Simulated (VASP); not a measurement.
# LuVO4 (I4_1/amd) in VASP: a series of runs, part 2 of 2

VASP 6.6.1. Earlier steps stand in the parts before.

## 3. Single point, PBEsol

This run uses another cell than the first one, of 12.63 Å³/atom.

File INCAR:

```
SYSTEM = LuVO4
PREC = Accurate
ENCUT = 520
EDIFF = 1E-6
ISMEAR = 0
SIGMA = 0.05
LREAL = .False.
LASPH = .True.
NELM = 100
ALGO = Normal
ISIF = 2
LWAVE = .False.
LCHARG = .False.
GGA = PS
NBANDS = 74
```

File KPOINTS:

```
Automatic mesh
0
Gamma
  6 6 6
  0 0 0
```

File POSCAR:

```
LuVO4
1.0
   -3.5033302427      3.5033302427      3.0878594321
    3.5033302427     -3.5033302427      3.0878594321
    3.5033302427      3.5033302427     -3.0878594321
Lu V O
2 2 8
Direct
    0.7500000000      0.2500000000      0.5000000000
    0.0000000000      0.0000000000      0.0000000000
    0.5000000000      0.5000000000      0.0000000000
    0.2500000000      0.7500000000      0.5000000000
    0.5110856267      0.3237051896      0.1873804371
    0.0737051896      0.3863247526      0.3126195629
    0.1363247526      0.3237051896      0.8126195629
    0.0737051896      0.7610856267      0.6873804371
    0.2389143733      0.9262948104      0.3126195629
    0.6762948104      0.4889143733      0.8126195629
    0.6136752474      0.9262948104      0.6873804371
    0.6762948104      0.8636752474      0.1873804371
```

Potentials or basis: VASP PAW PBE potentials, release 64 (Lu, V_sv, O).

Run with:

```
cat potpaw_PBE.64/Lu/POTCAR potpaw_PBE.64/V_sv/POTCAR potpaw_PBE.64/O/POTCAR > POTCAR
mpirun -np 1 vasp_std > vasp.out
```

OUTCAR:

```text
SYSTEM = LuVO4
   PREC = Accurate
   ENCUT = 520
   EDIFF = 1E-6
   ISMEAR = 0
   LREAL = .False.
   LASPH = .True.
   NELM = 100
   ISIF = 2
   GGA = PS

 ion  position               nearest neighbor table
   1  0.750  0.250  0.500-   5 2.24  10 2.24   7 2.24  12 2.24   8 2.39   9 2.39   6 2.39  11 2.39
                             4 3.09   4 3.09
   2  0.000  0.000  0.000-   8 2.24   9 2.24   6 2.24  11 2.24   5 2.39  10 2.39  12 2.39   7 2.39
                             3 3.09   3 3.09
   3  0.500  0.500  0.000-   7 1.71  12 1.71  10 1.71   5 1.71   2 3.09   2 3.09
   4  0.250  0.750  0.500-   6 1.71  11 1.71   9 1.71   8 1.71   1 3.09   1 3.09
   5  0.511  0.324  0.187-   3 1.71   1 2.24   2 2.39
   6  0.074  0.386  0.313-   4 1.71   2 2.24   1 2.39
   7  0.136  0.324  0.813-   3 1.71   1 2.24   2 2.39
   8  0.074  0.761  0.687-   4 1.71   2 2.24   1 2.39
   9  0.239  0.926  0.313-   4 1.71   2 2.24   1 2.39
  10  0.676  0.489  0.813-   3 1.71   1 2.24   2 2.39
  11  0.614  0.926  0.687-   4 1.71   2 2.24   1 2.39
  12  0.676  0.864  0.187-   3 1.71   1 2.24   2 2.39

[... 2060 lines left out ...]
     74       9.0320      0.00000

 [... further k-points ...]

------------------------ aborting loop because EDIFF is reached ----------------------------------------

  FORCE on cell =-STRESS in cart. coord.  units (eV):
  Direction    XX          YY          ZZ          XY          YZ          ZX
  --------------------------------------------------------------------------------------
  -------------------------------------------------------------------------------------
  Total        0.9203391      0.9203391      1.1504034      0.0000000      0.0000000      0.0000000
  in kB        9.7269972      9.7269972     12.1585300      0.0000000      0.0000000      0.0000000
  external PRESSURE =      10.5375081 kB  Pullay stress =       0.0000000 kB

 VOLUME and BASIS-vectors are now :
 -----------------------------------------------------------------------------
  energy-cutoff  :      520.00
  volume of cell :      151.59
      direct lattice vectors                 reciprocal lattice vectors
    -3.503330243  3.503330243  3.087859432     0.000000000  0.142721344  0.161924469
     3.503330243 -3.503330243  3.087859432     0.142721344  0.000000000  0.161924469
     3.503330243  3.503330243 -3.087859432     0.142721344  0.142721344  0.000000000

 POSITION                                       TOTAL-FORCE (eV/Angst)
 -----------------------------------------------------------------------------------
      0.00000      3.50333      1.54393         0.000000     -0.000000     -0.000000
      0.00000      0.00000      0.00000         0.000000     -0.000000     -0.000000
      0.00000      0.00000      3.08786         0.000000     -0.000000     -0.000000
      3.50333      0.00000      1.54393         0.000000     -0.000000     -0.000000
      0.00000      1.31291      1.99911         0.000000      0.082076     -0.057746
      2.19042     -0.00000      0.45518        -0.082076     -0.000000     -0.057746
      3.50333      2.19042     -1.08875         0.000000     -0.082076     -0.057746
      4.81624      0.00000      0.45518         0.082076     -0.000000     -0.057746
      3.50333     -1.31291      2.63268         0.000000     -0.082076      0.057746
      2.19042      3.50333      1.08875        -0.082076     -0.000000      0.057746
      3.50333      1.31291      2.63268         0.000000      0.082076      0.057746
      1.31291      0.00000      4.17661         0.082076      0.000000      0.057746
 -----------------------------------------------------------------------------------
    total drift:                               -0.000000      0.000000      0.000000

  FREE ENERGIE OF THE ION-ELECTRON SYSTEM (eV)
  ---------------------------------------------------
  free  energy   TOTEN  =      -107.0689892884 eV

  energy  without entropy=     -107.0689892884  energy(sigma->0) =     -107.06898929
```

It took 13 min on 1 thread of Intel Xeon 8259CL, shared host; peak memory 0.51 GiB.

What came out:

- Free energy: -107.0690 eV
- Pressure: 1.1 GPa
- Largest force: 0.100 eV/Å
- Band gap on the k mesh: 2.90 eV

Forces in eV/Å, atoms in the order of the input:
```
Lu   0.000  0.000  0.000
Lu   0.000  0.000  0.000
V    0.000  0.000  0.000
V    0.000  0.000  0.000
O    0.000  0.082 -0.058
O   -0.082  0.000 -0.058
O    0.000 -0.082 -0.058
O    0.082  0.000 -0.058
O    0.000 -0.082  0.058
O   -0.082  0.000  0.058
O    0.000  0.082  0.058
O    0.082  0.000  0.058
```

Stress tensor (GPa, compression positive):
```
0.97 0.00 0.00
0.00 0.97 0.00
0.00 0.00 1.22
```

Caveat: the PAW data sets were made with another functional, which shifts forces and pressure a little; spin-orbit coupling is left out, which moves the levels of the heavy elements.
